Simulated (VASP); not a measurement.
# CaBr₂ (strained database structure), PBE single-point calculation: VASP's output and the unnamed code's

POSCAR

```
Ca Br
 1.0000000000000000
     7.0909921779999996    0.0000000000000000    0.0000000000000000
     0.0000000000000000    7.0909921779999996    0.0000000000000000
     0.0000000000000000    0.0000000000000000    4.5381049747000004
 Ca  Br
   2   4
Cartesian
  0.0000000000000000  0.0000000000000000  0.0000000000000000
  3.5454960889999998  3.5454960889999998  2.2690524873500002
  5.7208293892759849  1.3701627887240151  2.2690524873500002
  4.9156588777240140  4.9156588777240140  0.0000000000000000
  2.1753333002759843  2.1753333002759843  0.0000000000000000
  1.3701627887240151  5.7208293892759849  2.2690524873500002
```

VASP ran with the recommended PBE PAW datasets (48 valence electrons in the cell).

From OUTCAR

```
k-points           NKPTS =     24   k-points in BZ     NKDIM =     24   number of bands    NBANDS=     33

   NELECT =      48.0000    total number of electrons

   dimension x,y,z NGX =    54 NGY =   54 NGZ =   36
   dimension x,y,z NGXF=   108 NGYF=  108 NGZF=   72

  energy-cutoff  :      520.00
  volume of cell :      228.19
      direct lattice vectors                 reciprocal lattice vectors
     7.090992178  0.000000000  0.000000000     0.141023989  0.000000000  0.000000000
     0.000000000  7.090992178  0.000000000     0.000000000  0.141023989  0.000000000
     0.000000000  0.000000000  4.538104975     0.000000000  0.000000000  0.220356295

 k-points in reciprocal lattice and weights: KPOINTS created by Atomic Simulation Env
   0.00000000  0.00000000  0.00000000       0.010
   0.25000000  0.00000000  0.00000000       0.042
   0.50000000  0.00000000  0.00000000       0.021
   0.25000000  0.25000000  0.00000000       0.042
   0.50000000  0.25000000  0.00000000       0.042
   0.50000000  0.50000000  0.00000000       0.010
   0.00000000  0.00000000  0.16666667       0.021
   0.25000000  0.00000000  0.16666667       0.083
   ...

 E-fermi :  -0.6114

 k-point     1 :       0.0000    0.0000    0.0000
  band No.  band energies     occupation
      1     -40.8766      2.00000
      2     -40.8764      2.00000
      3     -21.8709      2.00000
      4     -21.8709      2.00000
      5     -21.8602      2.00000
      6     -21.8602      2.00000
      7     -21.8348      2.00000
      8     -21.8333      2.00000
      9     -14.1774      2.00000
     10     -13.9322      2.00000
     11     -13.8860      2.00000
     12     -13.8860      2.00000
     13      -3.7588      2.00000
     14      -2.7934      2.00000
     15      -2.5694      2.00000
     16      -2.4186      2.00000
     17      -2.4186      2.00000
     18      -2.2830      2.00000
     19      -2.2501      2.00000
     20      -2.2501      2.00000
     21      -1.6567      2.00000
     22      -1.3683      2.00000
     23      -1.3683      2.00000
     24      -1.1342      2.00000
     25       3.0455      0.00000
     26       3.3131      0.00000
     27       3.6552      0.00000
     28       4.0574      0.00000
     29       4.0607      0.00000
     30       4.0607      0.00000
     31       4.3283      0.00000
     32       4.8416      0.00000
     33       5.3221      0.00000

 k-point     2 :       0.2500    0.0000    0.0000
  band No.  band energies     occupation
      1     -40.8765      2.00000
      2     -40.8764      2.00000
      3     -21.8694      2.00000
      4     -21.8694      2.00000
      5     -21.8618      2.00000
      6     -21.8618      2.00000
      7     -21.8345      2.00000
      8     -21.8335      2.00000
      9     -14.1438      2.00000
     10     -13.9729      2.00000
     11     -13.8849      2.00000
     12     -13.8825      2.00000
     13      -3.6193      2.00000
     14      -2.9672      2.00000
     15      -2.5235      2.00000
     16      -2.3235      2.00000
     17      -2.3051      2.00000
     18      -2.2831      2.00000
     19      -2.2702      2.00000
     20      -2.1252      2.00000
     21      -1.7367      2.00000
     22      -1.6773      2.00000
     23      -1.4241      2.00000
     24      -1.2348      2.00000
     25       3.4427      0.00000
     26       3.4735      0.00000
     27       3.7637      0.00000
     28       4.1255      0.00000
     29       4.1506      0.00000
     30       4.1584      0.00000
     31       4.4270      0.00000
     32       4.6586      0.00000
     33       5.2427      0.00000

 k-point     3 :       0.5000    0.0000    0.0000
  band No.  band energies     occupation
      1     -40.8765      2.00000
      2     -40.8765      2.00000
      3     -21.8659      2.00000
      4     -21.8659      2.00000
      5     -21.8652      2.00000
      6     -21.8652      2.00000
      7     -21.8340      2.00000
      8     -21.8340      2.00000
      9     -14.0608      2.00000
     10     -14.0608      2.00000
     11     -13.8826      2.00000
     12     -13.8826      2.00000
     13      -3.2950      2.00000
     14      -3.2950      2.00000
     15      -2.3100      2.00000
     16      -2.3100      2.00000
     17      -2.2706      2.00000
     18      -2.2706      2.00000
     19      -2.1218      2.00000
     20      -2.1218      2.00000
     21      -1.9257      2.00000
     22      -1.9257      2.00000
     23      -1.4233      2.00000
     24      -1.4233      2.00000
     25       3.6193      0.00000
     26       3.6193      0.00000
     27       4.2303      0.00000
     28       4.2303      0.00000
     29       4.2560      0.00000
     30       4.2560      0.00000
     31       4.7540      0.00000
     32       4.7542      0.00000
     33       4.9867      0.00000

 ...

  Total       -2.5590571     -2.5590571     -3.0609953      0.0000000      0.0000000      0.0000000
  in kB      -17.9680941    -17.9680941    -21.4923895      0.0000000      0.0000000      0.0000000
  external PRESSURE =     -19.1428592 kB  Pullay stress =       0.0000000 kB

 POSITION                                       TOTAL-FORCE (eV/Angst)
 -----------------------------------------------------------------------------------
      0.00000      0.00000      0.00000         0.000000      0.000000      0.000000
      3.54550      3.54550      2.26905         0.000000      0.000000      0.000000
      5.72083      1.37016      2.26905         0.002445     -0.002445      0.000000
      4.91566      4.91566      0.00000        -0.002445     -0.002445      0.000000
      2.17533      2.17533      0.00000         0.002445      0.002445     -0.000000
      1.37016      5.72083      2.26905        -0.002445      0.002445     -0.000000
 -----------------------------------------------------------------------------------
    total drift:                               -0.000000      0.000000     -0.000000

  FREE ENERGIE OF THE ION-ELECTRON SYSTEM (eV)
  ---------------------------------------------------
  free  energy   TOTEN  =       -22.5739031885 eV

  energy  without entropy=      -22.5739031885  energy(sigma->0) =      -22.57390319
```

Datasets and cutoffs are each program's own. VASP's cell holds 48 valence electrons and the unnamed code's 48. The unnamed code's stress includes a Pulay correction; VASP's doesn't.

**Question.** What does the unnamed code give for the same cell and level of theory?

**Answer.** gap between bands v and c 4.18 eV; least direct gap 4.18 eV; pressure -2.0 GPa.

The unnamed code printed

```
SCF 1 converged in 8 iterations: F = -14778.598440 eV  dr2 = 3.01e-9
  greatest PAW one-centre occupation: 0.995 electrons in one spin orbital (limit 2), on the Ca atom at site 1 (counted from 0), in its partial waves of l = 0
NSCF: frozen V_eff on 6 k-points
SCF converged after 8 iterations
Free energy (F): -14778.598440 eV
Harris-Foulkes:  -14778.598440 eV  (|F-HF|=1.40e-9)
Internal energy: -14778.598440 eV  (E = F + TS)
E sigma→0 (E₀):  -14778.598440 eV
Fermi energy:    3.176565 eV
--- Per-component energies (eV) ---
  E_band       = -485.973855
  E_kinetic    = 1084.593622
  E_local      = -2964.116804  (includes V_loc(G=0)·N_el)
  E_nonlocal   = 406.915526
  E_hartree    = 958.845608
  E_xc         = -1332.389949
  E_vxc        = -756.183497  (∫ρ·V_xc dr)
  E_paw        = -10702.657438  (= ΣΔE_a)
  E_vpaw       = -174.874738  (= ΣTr[D̂ρ^β])
  E_aug_tail   = -0.000013  (compensation charges beyond the density's cutoff)
  E_ewald      = -2229.788993
  E_smearing   = -0.000000  (= −TS)
  E_closure    = 0.000000  (closes the sum)
  Σ components = -14778.598440   (vs F -14778.598440, Δ=0.00e0)
--- Forces (eV/Å), atoms counted from 1 ---
  atom   1  Ca     0.00000000    -0.00000000     0.00000000
  atom   2  Ca     0.00000000     0.00000000     0.00000000
  atom   3  Br     0.00596360    -0.00596360     0.00000000
  atom   4  Br    -0.00596360    -0.00596360     0.00000000
  atom   5  Br     0.00596360     0.00596360     0.00000000
  atom   6  Br    -0.00596360     0.00596360     0.00000000
  max |Σ_I F_I| component: 3.47e-18 eV/Å
--- Stress (GPa, compression-positive) ---
       -1.832283       0.000000       0.000000
        0.000000      -1.832283       0.000000
        0.000000       0.000000      -2.213062
  P = ⅓ Tr σ = -1.9592 GPa (-19.592 kbar)
--- Band table (eV; the first three rows and the last of 24) ---
  k-point 0: bands = ["-38.6755", "-38.6753", "-19.6667", "-19.6667", "-19.6561", "-19.6561", "-19.6315", "-19.6300", "-11.9582", "-11.7133", "-11.6677", "-11.6677", "-1.5399", "-0.5734", "-0.3496", "-0.2006", "-0.2006", "-0.0652", "-0.0302", "-0.0302", "0.5611", "0.8505", "0.8505", "1.0857", "5.2659", "5.5297", "5.8703", "6.2717", "6.2744"]
  k-point 1: bands = ["-38.6753", "-38.6752", "-19.6648", "-19.6648", "-19.6553", "-19.6553", "-19.6388", "-19.6376", "-11.9184", "-11.7048", "-11.6719", "-11.6719", "-1.4313", "-0.5568", "-0.2764", "-0.2764", "-0.2566", "-0.2478", "0.0289", "0.0289", "0.2152", "0.7563", "0.7563", "1.0101", "5.7283", "5.7906", "6.1055", "6.2056", "6.2078"]
  k-point 2: bands = ["-38.6749", "-38.6748", "-19.6616", "-19.6616", "-19.6534", "-19.6532", "-19.6532", "-19.6528", "-11.8255", "-11.7003", "-11.6802", "-11.6802", "-1.1624", "-0.5783", "-0.5542", "-0.3733", "-0.3264", "-0.3264", "0.0327", "0.0504", "0.0504", "0.5601", "0.5601", "0.7761", "6.1470", "6.1895", "6.2851", "6.2851", "6.3162"]
  k-point 23: bands = ["-38.6747", "-38.6747", "-19.6605", "-19.6605", "-19.6603", "-19.6603", "-19.6519", "-19.6519", "-11.7299", "-11.7299", "-11.6921", "-11.6921", "-1.2008", "-1.2008", "-0.6506", "-0.6506", "-0.1630", "-0.1630", "0.0253", "0.0253", "0.6593", "0.6593", "0.7138", "0.7138", "6.1852", "6.1852", "6.2284", "6.2284", "6.6204"]
```

Cost: the PBE single point behind this (6 atoms in its input) needed 3.5 min on one MPI rank of Intel Xeon Platinum 8488C. The command was `mpirun -np 1 vasp_std`. The host was shared with other jobs.
